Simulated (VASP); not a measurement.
This VASP 6.6.1 run on Sn2Ir needs a look.

INCAR

```
  ALGO = Normal
  EDIFF = 1E-7
  ENCUT = 520
  GGA = PE
  HFSCREEN = 0.3
  ISIF = 2
  ISMEAR = 1
  ISPIN = 2
  IVDW = 13
  LASPH = True
  LCHARG = False
  LHFCALC = True
  LMAXMIX = 4
  LREAL = False
  LWAVE = False
  NELM = 79
  NUPDOWN = 60
  PREC = Accurate
  PRECFOCK = Fast
  SIGMA = 0.1
```

File KPOINTS:

```
k-points
0
Gamma
  4 4 4
```

POSCAR

```
Sn2Ir
4.4816
    0.000000000000      0.707113530882      0.707113530882
    0.707113530882      0.000000000000      0.707113530882
    0.707113530882      0.707113530882      0.000000000000
Ir Sn
1 2
Direct
    0.0000000000      0.0000000000      0.0000000000
    0.7500000000      0.7500000000      0.7500000000
    0.2500000000      0.2500000000      0.2500000000
```

The input KPOINTS_OPT:

```
path GXWKGLUWLK,UX
8
line-mode
reciprocal
 0.0000000000  0.0000000000  0.0000000000  G
 0.5000000000  0.0000000000  0.5000000000  X

 0.5000000000  0.0000000000  0.5000000000  X
 0.5000000000  0.2500000000  0.7500000000  W

 0.5000000000  0.2500000000  0.7500000000  W
 0.3750000000  0.3750000000  0.7500000000  K

 0.3750000000  0.3750000000  0.7500000000  K
 0.0000000000  0.0000000000  0.0000000000  G

 0.0000000000  0.0000000000  0.0000000000  G
 0.5000000000  0.5000000000  0.5000000000  L

 0.5000000000  0.5000000000  0.5000000000  L
 0.6250000000  0.2500000000  0.6250000000  U

 0.6250000000  0.2500000000  0.6250000000  U
 0.5000000000  0.2500000000  0.7500000000  W

 0.5000000000  0.2500000000  0.7500000000  W
 0.5000000000  0.5000000000  0.5000000000  L

 0.5000000000  0.5000000000  0.5000000000  L
 0.3750000000  0.3750000000  0.7500000000  K

 0.6250000000  0.2500000000  0.6250000000  U
 0.5000000000  0.0000000000  0.5000000000  X
```

Potentials or basis: VASP PAW PBE potentials, release 64 (Ir, Sn_d).

The run is started by

```sh
$ cat potpaw_PBE.64/Ir/POTCAR potpaw_PBE.64/Sn_d/POTCAR > POTCAR
$ mpirun -np 1 vasp_std > vasp.out
```

OUTCAR:

```text
EDIFF = 1E-7
   ENCUT = 520
   GGA = PE
   HFSCREEN = 0.3
   ISIF = 2
   ISMEAR = 1
   ISPIN = 2
   IVDW = 13
   LASPH = True
   LHFCALC = True
   LREAL = False
   NELM = 79
   NUPDOWN = 60
   PREC = Accurate
   PRECFOCK = Fast

 ion  position               nearest neighbor table
   1  0.000  0.000  0.000-   2 2.74   2 2.74   2 2.74   2 2.74   3 2.74   3 2.74   3 2.74   3 2.74

   2  0.750  0.750  0.750-   1 2.74   1 2.74   1 2.74   1 2.74   3 3.17   3 3.17   3 3.17   3 3.17
                             3 3.17   3 3.17
   3  0.250  0.250  0.250-   1 2.74   1 2.74   1 2.74   1 2.74   2 3.17   2 3.17   2 3.17   2 3.17
[... 150 lines left out ...]
   EFERMI =   0.00;   METHOD = LEGACY
   ISMEAR =     1;   SIGMA  =   0.10  broadening in eV -4-tet -1-fermi 0-gaus
   EFERMI_NEDOS =   21; number of points for ismear=-14 and -15
   IALGO  =     38    algorithm
   IMIX   =      1    mixing-type and parameters
     AMIX     =   0.40;   BMIX     =  1.00
     AMIX_MAG =   1.60;   BMIX_MAG =  1.00
  volume/ion in A,a.u.               =      21.22       143.18
  Fermi-wavevector in a.u.,A,eV,Ry     =   1.366291  2.581915 25.398686  1.866751
  Thomas-Fermi vector in A             =   2.492444
   LORBIT       =      0    0 simple, 1 ext, 2 COOP (PROOUT), +10 PAW based schemes
   GGA     = PE    functional components
   LHFCALC =     T    Hartree Fock is set to
   PRECFOCK=fast      Normal, Fast or Accurate (Low or Medium for compatibility)
   ENCUT4O =  -1.0   cutoff for four orbital integrals eV
   NKREDX  =     1    reduce k-point grid by
   NKREDY  =     1    reduce k-point grid by
   NKREDZ  =     1    reduce k-point grid by
   AEXX    =    0.2500 exact exchange contribution
   HFSCREEN=    0.3000 screening length (either q_TF or 0.3 A-1)
   HFSCREENC=   0.3000 screening length for correlation (either q_TF or 0.3 A-1)
   ENCUTFOCK=  -1.0 apply spherical cutoff to Coloumb kernel
   IVDW    =    13    specifies the selected vdW correction
   VDW_S6         =  1.00000000  s6, scaling of the dipole-dipole dispersion
   VDW_S8         =  1.19812280  s8, scaling of the dipole-quadrupole dispersion
   VDW_A1         =  0.38662939  a1, scaling of the critical radii
   VDW_A2         =  5.22925796  a2, offset of the critical radii
   VDW_S9         =  1.00000000  s9, scaling of the three-body dispersion
   VDW_RADIUS     = 31.75063494  two-body interaction cutoff (in Angstroms)
   VDW_CNRADIUS   = 15.87531747  CN, coordination number cutoff (in Angstroms)
   LEPSILON=     F    determine dielectric tensor
   LRPA    =     F    only Hartree local field effects (RPA)
 spin polarized calculation
 Methfessel and Paxton  Order N= 1 SIGMA  =   0.10
  energy-cutoff  :      520.00
  volume of cell :       63.65
 maximum number of plane-waves:      1724
 NGX is ok and might be reduce to    36
  NGX = 18; NGY = 18; NGZ = 18
```

On the terminal:

```text
POSCAR found type information on POSCAR IrSn
 POSCAR found :  2 types and       3 ions
[... 25 lines left out ...]
 WAVECAR not read
 entering main loop
```

Problem. Diagnose the run.

Solution. The run was cut off at its time limit. The input holds a flaw that was put in on purpose: moment fixed beyond the electrons at hand (ISPIN = 2; NUPDOWN = 60).

The HSE03+D4 band structure behind this (3 atoms in its input) was stopped at its time limit after 6 min of wall time on one MPI rank of Intel Xeon Platinum 8259CL (Skylake/Cascade Lake). The host was shared, so the time is rough.
